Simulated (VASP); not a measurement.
# HgPd (Pmmm) in VASP: further runs, part 2 of 2

VASP 6.6.1.

**3. Single point, PBEsol (strain -0.0300 x Voigt [0, 1, 0, 0, 0, 0])**

Input file INCAR:

```
SYSTEM = HgPd
PREC     = Accurate       ! precision mode
ENCUT    = 520            ! plane-wave cutoff, eV
EDIFF    = 1E-6           ! SCF threshold, eV
ISMEAR   = 0              ! smearing method
SIGMA    = 0.15           ! smearing width, eV
LREAL    = .False.        ! projectors in reciprocal space
LASPH    = .True.         ! aspherical terms in the spheres
NELM     = 60             ! most SCF steps
ALGO     = Fast           ! electronic algorithm
ISIF     = 2              ! what is computed and relaxed
LWAVE    = .False.        ! write WAVECAR
LCHARG   = .True.         ! write CHGCAR
GGA      = PS             ! functional
LELF     = .True.         ! ELF
LVHAR    = .True.       
NBANDS   = 18             ! bands
```

Input file KPOINTS:

```
Automatic mesh
0
Gamma
  16 16 14
  0 0 0
```

Input file POSCAR:

```
HgPd
1.0
    3.0299525574      0.0000000000      0.0000000000
    0.0000000000      2.9390539807      0.0000000000
    0.0000000000      0.0000000000      3.6920000000
Hg Pd
1 1
Direct
    0.0000000000      0.0000000000      0.0000000000
    0.5000000000      0.5000000000      0.5000000000
```

Potentials or basis: VASP PAW PBE potentials, release 64 (Hg, Pd).

On the command line:

```
> cat potpaw_PBE.64/Hg/POTCAR potpaw_PBE.64/Pd/POTCAR > POTCAR
> mpirun -np 1 vasp_std > vasp.out
```

OUTCAR:

```text
SYSTEM = HgPd
   PREC = Accurate
   ENCUT = 520
   EDIFF = 1E-6
   ISMEAR = 0
   LREAL = .False.
   LASPH = .True.
   NELM = 60
   ISIF = 2
   GGA = PS

 ion  position               nearest neighbor table
   1  0.000  0.000  0.000-   2 2.80   2 2.80   2 2.80   2 2.80   2 2.80   2 2.80   2 2.80   2 2.80

   2  0.500  0.500  0.500-   1 2.80   1 2.80   1 2.80   1 2.80   1 2.80   1 2.80   1 2.80   1 2.80

  LATTYP: Found a simple orthorhombic cell.
 ALAT       =     2.9390539807
 B/A-ratio  =     1.0309278350
 C/A-ratio  =     1.2561865227

  Lattice vectors:

 A1 = (   0.0000000000,  -2.9390539807,   0.0000000000)
 A2 = (   3.0299525574,   0.0000000000,   0.0000000000)
 A3 = (   0.0000000000,   0.0000000000,   3.6920000000)

Analysis of symmetry for initial positions (statically):
=====================================================================
 Subroutine PRICEL returns:
 Original cell was already a primitive cell.

 Routine SETGRP: Setting up the symmetry group for a
 simple orthorhombic supercell.

 Subroutine GETGRP returns: Found  8 space group operations
 (whereof  8 operations were pure point group operations)
 out of a pool of  8 trial point group operations.
[... 159 lines left out ...]
  ext. energy  EPLUGINS =         0.00000000
  ---------------------------------------------------
  free energy    TOTEN  =        -6.95851516 eV

  energy without entropy =       -6.95350321  energy(sigma->0) =       -6.95600918

 E-fermi :   7.1816     XC(G=0): -12.9132

 val. band max:        7.1788698061   @ k =   0.2500   0.0625   0.3571
 cond. band min:       7.1887915917   @ k =   0.3125   0.1250   0.4286
 fundamental gap:      0.0099217856
 Fermi energy:         7.1816184380

 k-point     1 :       0.0000    0.0000    0.0000
  band No.  band energies     occupation
      1      -2.9084      2.00000
      2      -1.6223      2.00000
      3      -1.2989      2.00000
      4       0.0268      2.00000
      5       0.1825      2.00000
      6       0.6631      2.00000
[... 481 lines left out ...]
      5       0.1778      2.00000
      6       0.4571      2.00000
[... 10 lines left out ...]
     17      21.8924      0.00000
     18      23.2375      0.00000

 [... further k-points ...]
[... 5 lines left out ...]
  --------------------------------------------------------------------------------------
  -------------------------------------------------------------------------------------
  Total        0.9364355      1.5881986      1.2509572      0.0000000      0.0000000      0.0000000
  in kB       45.6334568     77.3945383     60.9604218      0.0000000      0.0000000      0.0000000
  external PRESSURE =      61.3294723 kB  Pullay stress =       0.0000000 kB

 VOLUME and BASIS-vectors are now :
 -----------------------------------------------------------------------------
  energy-cutoff  :      520.00
  volume of cell :       32.88
      direct lattice vectors                 reciprocal lattice vectors
     3.029952557  0.000000000  0.000000000     0.330038171  0.000000000  0.000000000
     0.000000000  2.939053981  0.000000000     0.000000000  0.340245537  0.000000000
     0.000000000  0.000000000  3.692000000     0.000000000  0.000000000  0.270855905

 POSITION                                       TOTAL-FORCE (eV/Angst)
 -----------------------------------------------------------------------------------
      0.00000      0.00000      0.00000         0.000000      0.000000      0.000000
      1.51498      1.46953      1.84600         0.000000      0.000000      0.000000
 -----------------------------------------------------------------------------------
    total drift:                                0.000000      0.000000     -0.000000

  FREE ENERGIE OF THE ION-ELECTRON SYSTEM (eV)
  ---------------------------------------------------
  free  energy   TOTEN  =        -6.9585151629 eV

  energy  without entropy=       -6.9535032069  energy(sigma->0) =       -6.95600918
```

Run time: 6.3 min. Hardware: 1 thread of Oxide Virtual Turin-like, shared host; peak memory 0.45 GiB.

Results:

- Free energy: -6.9585 eV
- Pressure: 6.1 GPa
- Band gap on the k mesh: zero (bands 11 and 12 overlap by 4.10 eV)

Stress tensor (GPa, compression positive):
```
4.56 0.00 0.00
0.00 7.74 0.00
0.00 0.00 6.10
```

Caveat: the cell differs from its parent crystal (strain -0.0300 x Voigt [0, 1, 0, 0, 0, 0]); the stress differs between the axes, so the cell is off its rest shape; the PAW data sets were made with another functional, which shifts forces and pressure a little; spin-orbit coupling is left out, which moves the levels of the heavy elements.

**4. Single point, PBEsol (strain -0.0150 x Voigt [0, 1, 0, 0, 0, 0])**

Input file INCAR:

```
SYSTEM = HgPd
  ALGO = Fast
  EDIFF = 1E-7
  ENCUT = 520
  GGA = PS
  ISIF = 2
  ISMEAR = 0
  LASPH = .True.
  LCHARG = .False.
  LREAL = .False.
  LWAVE = .False.
  NBANDS = 18
  NELM = 60
  PREC = Accurate
  SIGMA = 0.15
```

Input file KPOINTS:

```
k-points
0
Gamma
  16 16 14
  0 0 0
```

POSCAR, as its differences from that of step 3:

```diff
@@ -3,3 +3,3 @@
     3.0299525574      0.0000000000      0.0000000000
-    0.0000000000      2.9390539807      0.0000000000
+    0.0000000000      2.9845032690      0.0000000000
     0.0000000000      0.0000000000      3.6920000000
```

Potentials or basis: VASP PAW PBE potentials, release 64 (Hg, Pd).

On the command line:

```
> cat potpaw_PBE.64/Hg/POTCAR potpaw_PBE.64/Pd/POTCAR > POTCAR
> mpirun -np 1 vasp_std > vasp.out
```

OUTCAR:

```text
SYSTEM = HgPd
   EDIFF = 1E-7
   ENCUT = 520
   GGA = PS
   ISIF = 2
   ISMEAR = 0
   LASPH = .True.
   LREAL = .False.
   NELM = 60
   PREC = Accurate

 ion  position               nearest neighbor table
   1  0.000  0.000  0.000-   2 2.82   2 2.82   2 2.82   2 2.82   2 2.82   2 2.82   2 2.82   2 2.82

   2  0.500  0.500  0.500-   1 2.82   1 2.82   1 2.82   1 2.82   1 2.82   1 2.82   1 2.82   1 2.82

  LATTYP: Found a simple orthorhombic cell.
 ALAT       =     2.9845032690
 B/A-ratio  =     1.0152284264
 C/A-ratio  =     1.2370567787

  Lattice vectors:

 A1 = (   0.0000000000,  -2.9845032690,   0.0000000000)
 A2 = (   3.0299525574,   0.0000000000,   0.0000000000)
 A3 = (   0.0000000000,   0.0000000000,   3.6920000000)

Analysis of symmetry for initial positions (statically):
=====================================================================
 Subroutine PRICEL returns:
 Original cell was already a primitive cell.

 Routine SETGRP: Setting up the symmetry group for a
 simple orthorhombic supercell.

 Subroutine GETGRP returns: Found  8 space group operations
 (whereof  8 operations were pure point group operations)
 out of a pool of  8 trial point group operations.

The static configuration has the point symmetry D_2h.

Analysis of symmetry for dynamics (positions and initial velocities):
=====================================================================
 Subroutine PRICEL returns:
 Original cell was already a primitive cell.

 Routine SETGRP: Setting up the symmetry group for a
 simple orthorhombic supercell.

 Subroutine GETGRP returns: Found  8 space group operations
 (whereof  8 operations were pure point group operations)
 out of a pool of  8 trial point group operations.

The dynamic configuration has the point symmetry D_2h.

 Subroutine INISYM returns: Found  8 space group operations
 (whereof  8 operations are pure point group operations),
 and found     1 'primitive' translations

----------------------------------------------------------------------------------------

                                     Primitive cell

  volume of cell :      33.3864

  direct lattice vectors                    reciprocal lattice vectors
     3.029952557  0.000000000  0.000000000     0.330038171  0.000000000  0.000000000
     0.000000000  2.984503269  0.000000000     0.000000000  0.335064133  0.000000000
     0.000000000  0.000000000  3.692000000     0.000000000  0.000000000  0.270855905

  length of vectors
     3.029952557  2.984503269  3.692000000     0.330038171  0.335064133  0.270855905

  position of ions in fractional coordinates (direct lattice)
     0.000000000  0.000000000  0.000000000
     0.500000000  0.500000000  0.500000000

  ion indices of the primitive-cell ions
   primitive index   ion index
                 1           1
                 2           2

----------------------------------------------------------------------------------------

 KPOINTS: k-points

Automatic generation of k-mesh.
 Grid dimensions read from file:
 generate k-points for:   16   16   14

 Generating k-lattice:

  Cartesian coordinates                     Fractional coordinates (reciprocal lattice)
     0.020627386  0.000000000  0.000000000     0.062500000  0.000000000  0.000000000
     0.000000000  0.020941508  0.000000000     0.000000000  0.062500000  0.000000000
     0.000000000  0.000000000  0.019346850     0.000000000  0.000000000  0.071428571

  Length of vectors
     0.020627386  0.020941508  0.019346850

  Shift w.r.t. Gamma in fractional coordinates (k-lattice)
     0.000000000  0.000000000  0.000000000

 Subroutine IBZKPT returns following result:
 ===========================================

 Found    648 irreducible k-points:

 Following reciprocal coordinates:
            Coordinates               Weight
  0.000000  0.000000  0.000000      1.000000
  0.062500  0.000000  0.000000      2.000000
  0.125000  0.000000  0.000000      2.000000
  0.187500  0.000000  0.000000      2.000000
  0.250000  0.000000  0.000000      2.000000
  0.312500  0.000000  0.000000      2.000000
[... 16 lines left out ...]
  0.250000  0.125000  0.000000      4.000000
  0.312500  0.125000  0.000000      4.000000
 [... further k-points ...]
   k-points           NKPTS =    648   k-points in BZ     NKDIM =    648   number of bands    NBANDS=     18
   number of dos      NEDOS =    301   number of ions     NIONS =      2
   total plane-waves  NPLWV =  16128
   dimension x,y,z NGX =    24 NGY =   24 NGZ =   28
   dimension x,y,z NGXF=    48 NGYF=   48 NGZF=   56
   ions per type =               1   1
   NGX,Y,Z   is equivalent  to a cutoff of  13.17, 13.37, 12.61 a.u.
   NGXF,Y,Z  is equivalent  to a cutoff of  26.34, 26.74, 25.22 a.u.
 SYSTEM =  HgPd
   PREC   = accura    normal or accurate (medium, high low for compatibility)
   ISTART =      0    job   : 0-new  1-cont  2-samecut
   ICHARG =      2    charge: 1-file 2-atom 10-const
   ISPIN  =      1    spin polarized calculation?
   LNONCOLLINEAR =      F non collinear calculations
   LSORBIT =      F    spin-orbit coupling
   LASPH  =      T    aspherical Exc in radial PAW
   ENCUT  =  520.0 eV  38.22 Ry    6.18 a.u.   5.63  5.55  6.86*2*pi/ulx,y,z
   NELM   =     60;   NELMIN=  2; NELMDL= -5     # of ELM steps
   EDIFF  = 0.1E-06   stopping-criterion for ELM
   LREAL  =      F    real-space projection
   EDIFFG = 0.1E-05   stopping-criterion for IOM
   NSW    =      0    number of steps for IOM
   IBRION =     -1    ionic relax: 0-MD 1-quasi-New 2-CG
   NFREE  =      0    steps in history (QN), initial steepest desc. (CG)
   ISIF   =      2    stress and relaxation
   ISYM   =      2    0-nonsym 1-usesym 2-fastsym
   POTIM  = 0.5000    time-step for ionic-motion
   TEBEG  =    0.0;   TEEND  =   0.0 temperature during run
   PSTRESS=    0.0 pullay stress
   NELECT =      22.0000    total number of electrons
   NUPDOWN=      -1.0000    fix difference up-down
   EMIN   =  10.00;   EMAX   =-10.00  energy-range for DOS
   EFERMI =   0.00;   METHOD = LEGACY
   ISMEAR =     0;   SIGMA  =   0.15  broadening in eV -4-tet -1-fermi 0-gaus
   EFERMI_NEDOS =   21; number of points for ismear=-14 and -15
   IALGO  =     68    algorithm
   IMIX   =      4    mixing-type and parameters
     AMIX     =   0.40;   BMIX     =  1.00
     AMIX_MAG =   1.60;   BMIX_MAG =  1.00
  volume/ion in A,a.u.               =      16.69       112.65
  Fermi-wavevector in a.u.,A,eV,Ry     =   1.424599  2.692101 27.612770  2.029481
  Thomas-Fermi vector in A             =   2.545073
   LORBIT       =      0    0 simple, 1 ext, 2 COOP (PROOUT), +10 PAW based schemes
   GGA     = PS    functional components
   LHFCALC =     F    Hartree Fock is set to
   AEXX    =    0.0000 exact exchange contribution
   IVDW    =     0    specifies the selected vdW correction
   LEPSILON=     F    determine dielectric tensor
   LRPA    =     F    only Hartree local field effects (RPA)
 non-spin polarized calculation
 RMM-DIIS sequential band-by-band and
 Gauss-broadening in eV      SIGMA  =   0.15
  energy-cutoff  :      520.00
  volume of cell :       33.39
 maximum number of plane-waves:       916
 NGX is ok and might be reduce to    24
   NGX = 11   NGY = 11   NGZ = 13

 number of electron      21.9999999 magnetization

 Free energy of the ion-electron system (eV)
  ---------------------------------------------------
  ext. energy  EPLUGINS =         0.00000000
  ---------------------------------------------------
  free energy    TOTEN  =        -6.97749243 eV

  energy without entropy =       -6.97236217  energy(sigma->0) =       -6.97492730

 E-fermi :   6.9893     XC(G=0): -12.8222

 val. band max:        6.9869648259   @ k =   0.5000   0.1250   0.4286
 cond. band min:       6.9970059186   @ k =   0.0000   0.0000   0.2143
 fundamental gap:      0.0100410927
 Fermi energy:         6.9892536859

 k-point     1 :       0.0000    0.0000    0.0000
  band No.  band energies     occupation
      1      -2.9571      2.00000
      2      -1.7012      2.00000
      3      -1.3978      2.00000
      4      -0.0824      2.00000
      5      -0.0086      2.00000
      6       0.4769      2.00000
[... 10 lines left out ...]
     17      22.6160      0.00000
     18      23.6026      0.00000
[... 463 lines left out ...]
 k-point    24 :       0.3125    0.1250    0.0000
  band No.  band energies     occupation
      1      -1.3761      2.00000
      2      -0.8677      2.00000
      3      -0.5708      2.00000
      4      -0.4776      2.00000
      5       0.0133      2.00000
      6       0.2963      2.00000
[... 10 lines left out ...]
     17      21.7295      0.00000
     18      22.7664      0.00000

 [... further k-points ...]
[... 5 lines left out ...]
  --------------------------------------------------------------------------------------
  -------------------------------------------------------------------------------------
  Total        0.5473577      0.8358022      0.7887053      0.0000000      0.0000000      0.0000000
  in kB       26.2671081     40.1092491     37.8491189      0.0000000      0.0000000      0.0000000
  external PRESSURE =      34.7418254 kB  Pullay stress =       0.0000000 kB

 VOLUME and BASIS-vectors are now :
 -----------------------------------------------------------------------------
  energy-cutoff  :      520.00
  volume of cell :       33.39
      direct lattice vectors                 reciprocal lattice vectors
     3.029952557  0.000000000  0.000000000     0.330038171  0.000000000  0.000000000
     0.000000000  2.984503269  0.000000000     0.000000000  0.335064133  0.000000000
     0.000000000  0.000000000  3.692000000     0.000000000  0.000000000  0.270855905

 POSITION                                       TOTAL-FORCE (eV/Angst)
 -----------------------------------------------------------------------------------
      0.00000      0.00000      0.00000         0.000000      0.000000      0.000000
      1.51498      1.49225      1.84600         0.000000      0.000000      0.000000
 -----------------------------------------------------------------------------------
    total drift:                                0.000000      0.000000     -0.000000

  FREE ENERGIE OF THE ION-ELECTRON SYSTEM (eV)
  ---------------------------------------------------
  free  energy   TOTEN  =        -6.9774924345 eV

  energy  without entropy=       -6.9723621720  energy(sigma->0) =       -6.97492730
```

OSZICAR:

```text
N       E                     dE             d eps       ncg     rms          rms(c)
DAV:   1     0.150294710129E+03    0.15029E+03   -0.11885E+04 23936   0.123E+03
DAV:   2    -0.433746160388E+01   -0.15463E+03   -0.14642E+03 24142   0.298E+02
DAV:   3    -0.735873735995E+01   -0.30213E+01   -0.30106E+01 26906   0.473E+01
DAV:   4    -0.737166160761E+01   -0.12924E-01   -0.12922E-01 25756   0.277E+00
DAV:   5    -0.737182390427E+01   -0.16230E-03   -0.16230E-03 25872   0.354E-01    0.104E+01
RMM:   6    -0.703006210663E+01    0.34176E+00   -0.50667E-01 23417   0.566E+00    0.767E+00
RMM:   7    -0.698806468410E+01    0.41997E-01   -0.98445E-02 24124   0.236E+00    0.294E+00
RMM:   8    -0.697938118898E+01    0.86835E-02   -0.16726E-02 24405   0.880E-01    0.105E+00
RMM:   9    -0.697750447355E+01    0.18767E-02   -0.36642E-03 25163   0.589E-01    0.891E-02
RMM:  10    -0.697748964371E+01    0.14830E-04   -0.12402E-04 26213   0.966E-02    0.284E-02
RMM:  11    -0.697749187876E+01   -0.22351E-05   -0.20837E-05 27388   0.327E-02    0.809E-03
RMM:  12    -0.697749251494E+01   -0.63618E-06   -0.43578E-06 27217   0.159E-02    0.573E-03
RMM:  13    -0.697749233783E+01    0.17710E-06   -0.18773E-06 27566   0.943E-03    0.378E-03
RMM:  14    -0.697749243449E+01   -0.96657E-07   -0.47364E-07 20496   0.489E-03
   1 F= -.69774924E+01 E0= -.69749273E+01  d E =-.513026E-02
```

Wall time 9.1 min (1 thread of Oxide Virtual Turin-like, shared host); peak memory 0.45 GiB.

What came out:

```yaml
Free_energy: -6.9775 eV
Pressure: 3.5 GPa
Band_gap_on_the_k_mesh: zero (bands 11 and 12 overlap by 3.96 eV)
```

Caveat: the cell differs from its parent crystal (strain -0.0150 x Voigt [0, 1, 0, 0, 0, 0]); the PAW data sets were made with another functional, which shifts forces and pressure a little; spin-orbit coupling is left out, which moves the levels of the heavy elements.

**5. The runs side by side**

```csv
cell,further INCAR settings,gap on the mesh (eV),pressure (GPa)
"a = 3.030, b = 2.894, c = 3.692 Å, 2 atoms",ALGO = Fast; EDIFF = 1e-06; NBANDS = 18,none,9.2
"a = 3.030, b = 2.939, c = 3.692 Å, 2 atoms",ALGO = Fast; EDIFF = 1e-06; NBANDS = 18,none,6.1
"a = 3.030, b = 2.985, c = 3.692 Å, 2 atoms",ALGO = Fast; EDIFF = 1e-07; NBANDS = 18,none,3.5
```

Alike in all rows: task single point; level PBEsol; potentials or basis VASP PAW PBE potentials, release 64 (Hg, Pd); no spin polarisation; k mesh 16 × 16 × 14; cutoff (eV) 520; smearing gaussian 0.15 eV.

Caveats: the PAW data sets were made with another functional, which shifts forces and pressure a little; spin-orbit coupling is left out, which moves the levels of the heavy elements; the stress differs between the axes, so the cell is off its rest shape (at least some runs).

Absolute energies hang on the potentials; compare differences alone.
